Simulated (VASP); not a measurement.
Write the native input for VASP 6.6.1 that does the following.

| Quantity | Value |
| --- | --- |
| Task | single point |
| Functional | PBEsol |
| Potentials or basis | VASP PAW PBE potentials, release 64 (Mn_pv, Se) |
| Cutoff | 520 eV |
| k mesh | 12 × 12 × 12 |
| Occupations | fermi-dirac, width 0.08 eV |
| Spin | collinear spin, ferromagnetic start |
| Starting moments | [4.2, 0.0] μB |
| Dipole correction | no |
| Further INCAR settings | ALGO = Normal; EDIFF = 1e-06; NBANDS = 20 |

The structure of MnSe lies in POSCAR:

```
MnSe
1.0
    0.0000000000      2.9005598177      2.9005598177
    2.9005598177      0.0000000000      2.9005598177
    2.9005598177      2.9005598177      0.0000000000
Mn Se
1 1
Direct
    0.0000000000      0.0000000000      0.0000000000
    0.7500000000      0.7500000000      0.7500000000
```

The input as run:

INCAR

```
ALGO = Normal
EDIFF = 1E-6
ENCUT = 520
GGA = PS
ISIF = 2
ISMEAR = -1
ISPIN = 2
LASPH = T
LCHARG = T
LELF = T
LMAXMIX = 4
LORBIT = 11
LREAL = F
LVHAR = T
LWAVE = F
MAGMOM = 4.2 0
NBANDS = 20
NELM = 150
PREC = Accurate
SIGMA = 0.08
```

KPOINTS

```
k-points
0
Gamma
  12 12 12
```

Potentials or basis: VASP PAW PBE potentials, release 64 (Mn_pv, Se).

Run with:

```bash
$ cat potpaw_PBE.64/Mn_pv/POTCAR potpaw_PBE.64/Se/POTCAR > POTCAR
$ mpirun -np 1 vasp_std > vasp.out
```

It gave:

```
Pressure                                              : 0.1 GPa
Net moment                                            : 4.83 μB per cell
Site moments                                          : Mn +4.26; Se +0.08 μB
Valence electrons inside the program's atomic spheres : Mn 11.40; Se 3.91
```

Caveat: the PAW data sets were made with another functional, which shifts forces and pressure a little; a cell with one magnetic atom can't hold antiferromagnetic order, which such compounds often take.

Wall time 2.4 min on 1 thread of AMD EPYC 7R43 64-Core Processor (Zen 3) (shared host), peak memory 0.24 GiB.
